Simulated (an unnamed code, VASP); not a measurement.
# ZnAu: VASP beside the unnamed code

One calculation is typed for both programs; each brings its own data sets. How far apart do they land? The cell is taken from a series of runs on this material, whose earlier steps may have relaxed, scaled, displaced or heated it; both programs get it as it stands.

Calculated with the unnamed code; plane waves, with VASP 6.6.1 beside it; LDA.

## (1) The starting structure

The structure is cubic, space group Pm-3m (No. 221). Conventional cell: a = 3.095 Å, b = 3.095 Å, c = 3.095 Å, α = 90.00°, β = 90.00°, γ = 90.00°. Nearest to Zn lie 8 Au at 2.68 Å. Nearest to Au lie 8 Zn at 2.68 Å. Farther neighbours are not listed.

## (2) the unnamed code: zone-centre phonons, LDA

The unnamed code runs on its default PAW (the set named soft_2) files.

Second derivatives magnify differences that forces hide, and they need a tight electronic threshold.

File input.yaml:

```yaml
crystal:
  lattice:
    - [3.0952544171, 0.0, 0.0]
    - [0.0, 3.0952544171, 0.0]
    - [0.0, 0.0, 3.0952544171]
  atoms:
    - { symbol: Zn, position: [0.5, 0.5, 0.5] }
    - { symbol: Au, position: [0.0, 0.0, 0.0] }
kpoints:
  mp_grid: { grid: [16, 16, 16] }
hamiltonian:
  xc: lda
scf:
  occupations: { method: methfessel_paxton, width: 0.2 }
output:
  eigenvalues: true
phonons:
  method: dfpt
  qmesh: [4, 4, 4]
  temperatures: { t_max: 1000, t_step: 50 }
  qpath:
    path:
      - [[0.0, 0.0, 0.0], [0.0, 0.5, 0.0], [0.5, 0.5, 0.0], [0.0, 0.0, 0.0], [0.5, 0.5, 0.5], [0.0, 0.5, 0.0]]
      - [[0.5, 0.5, 0.5], [0.5, 0.5, 0.0]]
    npoints: 10
```

Launch:

```
dft run input.yaml --threads 4 --pin off --max-ram 7168MiB --backend cpu --events-out ev --progress --plain --runs-dir out
```

Numbers of over 12 decimals in the logs are rounded to 6 here.

The log of the run:

```text
Engine: dft, x86_64-unknown-linux-gnu
Pseudopotentials: kind: paw
Pseudopotential: Zn, paw, valence charge 12, recommended cutoff 420 eV (normal), Zn.paw
Pseudopotential: Au, paw, valence charge 19, recommended cutoff 420 eV (normal), Au.paw
Functional definition: SPW92
  exchange = slater_x
  correlation = pw_c
Crystal: 2 atoms, lattice volume = 29.654 Å³
Basis set: ecut = 420 eV, 587 PW (Γ), exchange–correlation on 48×48×48 points (8 copies of the dense FFT grid, shifted against one another)
Bands: 20, of which v1, the nominal top of the filled ones, is band 16 counted from 1 (15 counted from 0)
Symmetry: 48 space group operations
k-points: 165 of 4096
Non-local potential: Zn, projectors of the file, l = 0: 2, l = 1: 2, l = 2: 3, l = 3: 1
Non-local potential: Au, projectors of the file, l = 0: 3, l = 1: 2, l = 2: 2, l = 3: 1
PAW form: soft (Blöchl's): semilocal exchange-correlation on the pseudo side does not see the compensation charge
PAW frozen core: Zn, regenerated for the run's functional, and the local potential with it (the file was generated under x = pbe(κ = 0.804, μ = 0.219515), c = pbe(β = 0.066725))
PAW frozen core: Au, regenerated for the run's functional, and the local potential with it (the file was generated under x = pbe(κ = 0.804, μ = 0.219515), c = pbe(β = 0.066725))
PAW one-centre angular grid: Zn, 590 points (default); XC on 64 Gauss nodes
PAW one-centre angular grid: Au, 590 points (default); XC on 64 Gauss nodes
Initial density: superposition of atomic densities (neutral atoms: chi_scale 0, normalization atom), corrected by the library's trained network
Initial wavefunctions: pseudopotential atomic-orbital guess
Functional: x = slater, c = lda
SCF iter   1: F=—  HF=-16111.664760 eV  |F-HF|=—  |Δ(HF+E_count)|=         —  Δρ=6.70e-3  dr2=5.50e-3  ethr=1.77e-3  ⟨swp⟩=4.9  Hψ=13511  notcnv=0
preconditioner: auto → none  [metal: Δε(μ)=0.098 eV  Ē_g=13.099 eV  σ=0.200 eV  W_gap=0.39  n_scr=6 (ndim 8)  ℏωp=32.7 eV  f_vac=0.000  D(μ)=0.42/eV (n_scr^D=0)  sad-step TF]
SCF iter   2: F=—  HF=-16111.664460 eV  |F-HF|=—  |Δ(HF+E_count)|=   3.00e-4  S|Δr|=    0.00e0  Δρ=2.80e-3  dr2=1.18e-3  ethr=1.78e-5  ⟨swp⟩=2.0  Hψ=6317  notcnv=0
SCF iter   3: F=—  HF=-16111.664312 eV  |F-HF|=—  |Δ(HF+E_count)|=   1.48e-4  S|Δr|=    0.00e0  Δρ=2.16e-3  dr2=8.12e-4  ethr=3.81e-6  ⟨swp⟩=2.0  Hψ=5118  notcnv=0
SCF iter   4: F=—  HF=-16111.664091 eV  |F-HF|=—  |Δ(HF+E_count)|=   2.21e-4  S|Δr|=    0.00e0  Δρ=6.83e-4  dr2=5.77e-5  ethr=2.62e-6  ⟨swp⟩=2.0  Hψ=5002  notcnv=0
SCF iter   5: F=—  HF=-16111.664077 eV  |F-HF|=—  |Δ(HF+E_count)|=   1.36e-5  S|Δr|=    0.00e0  Δρ=5.61e-5  dr2=4.46e-7  ethr=1.86e-7  ⟨swp⟩=2.5  Hψ=5243  notcnv=0
SCF iter   6: F=—  HF=-16111.664078 eV  |F-HF|=—  |Δ(HF+E_count)|=   7.54e-7  S|Δr|=    0.00e0  Δρ=1.76e-5  dr2=5.82e-8  ethr=1.44e-9  ⟨swp⟩=2.0  Hψ=5435  notcnv=0
SCF iter   7: F=—  HF=-16111.664078 eV  |F-HF|=—  |Δ(HF+E_count)|=   4.83e-8  S|Δr|=    0.00e0  Δρ=1.98e-6  dr2=1.01e-9  ethr=1.88e-10  ⟨swp⟩=2.0  Hψ=5026  notcnv=0
SCF iter   8: F=—  HF=-16111.664078 eV  |F-HF|=—  |Δ(HF+E_count)|=  3.75e-10  S|Δr|=    0.00e0  Δρ=3.73e-7  dr2=1.83e-11  ethr=3.25e-12  ⟨swp⟩=2.2  Hψ=4496  notcnv=0
SCF iter   9: F=-16111.664078 eV  HF=-16111.664078 eV  |F-HF|=3.64e-12  |Δ(HF+E_count)|=  3.64e-12  S|Δr|=    0.00e0  Δρ=1.36e-8  dr2=3.81e-14  ethr=1.00e-12  ⟨swp⟩=6.0  Hψ=14273  notcnv=0
SCF 1 converged in 9 iterations: F = -16111.664078 eV  dr2 = 3.81e-14
  greatest PAW one-centre occupation: 1.003 electrons in one spin orbital (limit 2), on the Au atom at site 1 (counted from 0), in its partial waves of l = 0
phonons: the bands overlap, so this run is a metal and interpolates without the dipole-dipole term. If the crystal is really an insulator or semiconductor, its LO-TO splitting is missing
NSCF: frozen V_eff on 165 k-points
WARN: eigensolver did not converge (k=88): 1 band(s) unlocked after 20 sweeps at ethr=1.16e-12 eV (storage-precision floor; scheduled 1.00e-12 eV) (lowest unlocked band 19, counted from 0; max residual 3.42e-6 eV among the unlocked bands, 3.42e-6 eV over every band; other slots of this pass that fall short are told together in one closing line; warning suppressed until the next SCF loop or pass starts)
NSCF: frozen V_eff on 405 k-points
DFPT response loops at q = (0, 0, 0) (fractional): preconditioner auto → Kerker (q_TF=auto, 2.749 Å⁻¹) (partly filled bands, converged f_vac=0.000); β = 1.00, the filter's whole step (`scf.mixing.beta` (0.50) is not read by the response loops under this deck's `scf.mixing.preconditioner`; to damp them name `kerker` or `kerker_dos`, under which they read `scf.mixing.beta`, and type it under 1.00, their step now; both keys bind the ground state too); Broyden in place of MSR1
NSCF: frozen V_eff on 2592 k-points
DFPT response loops at q = (0, 0, 0.25) (fractional): mixed as the last ones told, above
NSCF: frozen V_eff on 1458 k-points
DFPT response loops at q = (0, 0, -0.5) (fractional): mixed as the last ones told, above
NSCF: frozen V_eff on 4608 k-points
DFPT response loops at q = (0, 0.25, 0.25) (fractional): mixed as the last ones told, above
NSCF: frozen V_eff on 2592 k-points
DFPT response loops at q = (0, 0.25, -0.5) (fractional): mixed as the last ones told, above
NSCF: frozen V_eff on 1458 k-points
DFPT response loops at q = (0, -0.5, -0.5) (fractional): mixed as the last ones told, above
NSCF: frozen V_eff on 4352 k-points
DFPT response loops at q = (0.25, 0.25, 0.25) (fractional): mixed as the last ones told, above
NSCF: frozen V_eff on 4608 k-points
DFPT response loops at q = (0.25, 0.25, -0.5) (fractional): mixed as the last ones told, above
NSCF: frozen V_eff on 2592 k-points
DFPT response loops at q = (0.25, -0.5, -0.5) (fractional): mixed as the last ones told, above
NSCF: frozen V_eff on 810 k-points
DFPT response loops at q = (-0.5, -0.5, -0.5) (fractional): mixed as the last ones told, above
SCF converged after 9 iterations
Stability not checked: this state was not tested for a lower state beside it, because cold or Methfessel-Paxton smearing, or corrected tetrahedra, fill the levels in a way that the test cannot read (fill_not_monotonic; see scf.lower_state_search)
Free energy (F): -16111.664078 eV
Harris-Foulkes:  -16111.664078 eV  (|F-HF|=3.64e-12)
Internal energy: -16111.664362 eV  (E = F + TS)
E sigma→0 (E₀):  -16111.664149 eV
Entropy (-TS):   0.000284 eV (0.142 meV/atom)
Fermi energy:    17.797584 eV
--- Per-component energies (eV) ---
  E_band       = -149.921607
  E_kinetic    = 738.573941
  E_local      = -3154.026516  (includes V_loc(G=0)·N_el)
  E_nonlocal   = 695.568308
  E_hartree    = 1332.072485
  E_xc         = -364.069720
  E_vxc        = -330.937352  (∫ρ·V_xc dr)
  E_paw        = -11178.359010  (= ΣΔE_a)
  E_vpaw       = -763.245820  (= ΣTr[D̂ρ^β])
  E_aug_tail   = 0.000862  (compensation charges beyond the density's cutoff)
  E_ewald      = -4183.504572
  E_core_change = 2.079859  (= ΣΔE_core)
  E_smearing   = 0.000284  (= −TS)
  E_closure    = -0.000000  (closes the sum)
  Σ components = -16111.664078   (vs F -16111.664078, Δ=0.00e0)
--- Band table (eV; the first three rows and the last of 165) ---
  k-point 0: bands = [... 12 lower, 14.0007, 14.0007, 14.0007, 22.7781, 22.7781, 22.7781, 27.1035, 30.3402]
  k-point 1: bands = [... 12 lower, 13.9400, 13.9400, 13.9937, 22.2096, 22.9196, 22.9196, 27.4767, 30.2485]
  k-point 2: bands = [... 12 lower, 13.7734, 13.7734, 13.9734, 20.9883, 23.3284, 23.3284, 28.0333, 29.9965]
  k-point 164: bands = [... 12 lower, 14.6826, 14.6826, 19.1615, 21.5680, 21.6069, 21.6069, 21.6069, 23.9581]
--- Phonons (Γ-DFPT): 2 representative perturbations + reference (Σ response iterations 6) ---
  ASR residual: 7.279e-5 → 0.000e0 eV/Å²; symmetrization residual: 4.262e-6 eV/Å²
  ASR residual per site (eV/Å²): 1.91e-5 7.28e-5
  Γ frequencies (cm⁻¹): 0.00 0.00 0.00 148.42 148.42 148.42
--- Phonons (arbitrary-q DFPT): 10 irreducible q on the 4×4×4 mesh ---
  q = [0.0000, 0.0000, 0.0000] (star 1, of the zone-centre solve; hermiticity 2.14e-6, symmetrization 4.50e-12): -0.00 -0.00 0.00 148.42 148.42 148.42
  q = [0.0000, 0.0000, 0.2500] (star 6, 4 solved perturbations in 4032 linear systems a pass and spin channel, the states on 1296 of 4096 k-point pairs; hermiticity 1.47e-6, symmetrization 1.69e-12): 44.81 44.81 77.44 141.58 141.58 162.05
  q = [0.0000, 0.0000, -0.5000] (star 3, 4 solved perturbations in 2268 linear systems a pass and spin channel, the states on 729 of 4096 k-point pairs; hermiticity 1.08e-13, symmetrization 2.26e-13): 59.95 59.95 106.36 132.07 132.07 174.40
  q = [0.0000, 0.2500, 0.2500] (star 12, 4 solved perturbations in 7056 linear systems a pass and spin channel, the states on 2304 of 4096 k-point pairs; hermiticity 1.97e-6, symmetrization 1.37e-13): 7.26 57.84 82.10 136.63 157.40 167.42
  q = [0.0000, 0.2500, -0.5000] (star 12, 6 solved perturbations on 1296 of 4096 k-point pairs; hermiticity 2.02e-6, symmetrization 3.96e-14): 38.14 62.87 63.24 131.71 165.22 178.97
  q = [0.0000, -0.5000, -0.5000] (star 3, 4 solved perturbations in 2268 linear systems a pass and spin channel, the states on 729 of 4096 k-point pairs; hermiticity 2.60e-6, symmetrization 1.28e-13): 19.35 19.35 67.10 132.66 183.02 183.02
  q = [0.2500, 0.2500, 0.2500] (star 8, 2 solved perturbations on 2176 of 4096 k-point pairs; hermiticity 1.54e-6, symmetrization 5.90e-13): 43.23 43.23 68.98 157.60 157.60 161.28
  q = [0.2500, 0.2500, -0.5000] (star 12, 4 solved perturbations in 7056 linear systems a pass and spin channel, the states on 2304 of 4096 k-point pairs; hermiticity 1.40e-6, symmetrization 4.25e-13): 38.80 55.36 68.61 141.46 164.31 174.03
  q = [0.2500, -0.5000, -0.5000] (star 6, 4 solved perturbations in 4032 linear systems a pass and spin channel, the states on 1296 of 4096 k-point pairs; hermiticity 1.78e-6, symmetrization 5.05e-13): 52.39 52.39 70.60 140.15 170.40 170.40
  q = [-0.5000, -0.5000, -0.5000] (star 1, 2 solved perturbations on 405 of 4096 k-point pairs; hermiticity 3.09e-13, symmetrization 2.80e-12): 89.48 89.48 89.48 152.80 152.80 152.80
  sum rule: each row above includes the acoustic sum rule's correction from the zone centre's row sums; it moved no ω² by more than (0.32 cm⁻¹)²
  mesh force constants: q→R imaginary residual 4.67e-18; ASR residual 7.279e-5 → 0.000e0 eV/Å²; symmetrization residual 6.217e-15 eV/Å²
  interpolated dispersion: 62 rows × 6 modes
  density of states and harmonic sums: on the 20×20×20 q-mesh, interpolated from the force constants of a 4×4×4 supercell (no non-analytic term)
  largest difference from the sums on the solved wave vectors: F 1.22e-3 eV, S 6.25e-6 and C_V 3.75e-6 eV/K
  zero-point energy: 0.039195 eV/cell   skipped modes (ω ≤ 0): 5, of them read as no rigid motion or as one in doubt: 2 (3.000e-3 modes/cell left out, lowest -6.13 cm⁻¹)   left out of the sums: 5.62e-4 of the cell's modes: C_V's classical limit lies that fraction below 3 k_B per atom; for a crystal, a wire or a layer, F and S can be off by more, and a phonons.interpolated_qmesh denser along its periods is the remedy for the sampling
```

It took 5.3 min on 4 threads of Intel Xeon Platinum 8559C (Emerald Rapids), shared host; peak memory 3.4 GiB.

In the SCF lines HF is the Harris–Foulkes energy and dr2 the Hartree energy of the density residual, in eV; the loop may stop once dr2 is under the threshold and the program's other checks hold. Hψ counts applications of the Hamiltonian.

(Part 1 of 2 ends here.)

[Lines on the potential files, build, host, timing and source positions are cut from VASP's logs without a mark.]

[Logs are printed without paths, hosts, clocks, repeated set-up lines and the standing remarks that a program may print on its own settings, such as how far it seeks lower states.]

[Hosts, paths, dates, database ids (printed as entryN), source tags and the programs' standing remarks are cut or masked in the printed files.]

[VASP runs that did not converge can be left out without a line of their own.]
